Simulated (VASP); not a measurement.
Here is a VASP 6.6.1 calculation.

Contents of INCAR:

```
SYSTEM = SrB3
PREC = Accurate
ENCUT = 520
EDIFF = 1E-6
ISMEAR = 0
SIGMA = 0.1
LREAL = .False.
LASPH = .True.
NELM = 80
ALGO = Normal
ISIF = 2
LWAVE = .False.
LCHARG = .False.
GGA = PE
NBANDS = 18
```

KPOINTS

```
regular mesh
0
Gamma
  4 4 4
  0 0 0
```

POSCAR

```
SrB3
1.0
    3.9397326138      0.0000000000      0.0000000000
    0.0000000000      3.9397326138      0.0000000000
    0.0000000000      0.0000000000      3.9397326138
Sr B
1 3
Direct
    0.0000000000      0.0000000000      0.0000000000
    0.0000000000      0.5000000000      0.5000000000
    0.5000000000      0.0000000000      0.5000000000
    0.5000000000      0.5000000000      0.0000000000
```

Potentials or basis: VASP PAW PBE potentials, release 64 (Sr_sv, B).

Launch:

```bash
$ cat potpaw_PBE.64/Sr_sv/POTCAR potpaw_PBE.64/B/POTCAR > POTCAR
$ mpirun -np 1 vasp_std > vasp.out
```

Predict the band gap on the k mesh.

none (metal or under the smearing width).

Estimate the pressure.

-3.9 GPa.

Caveat: the k mesh is coarse (spacing up to 0.40 Å⁻¹), so the values aren't converged.

Run time: the PBE single point behind this (4 atoms in its input) took 10 s of wall time on one MPI rank of Intel Xeon Platinum 8259CL (Skylake/Cascade Lake). The host was shared with other jobs.
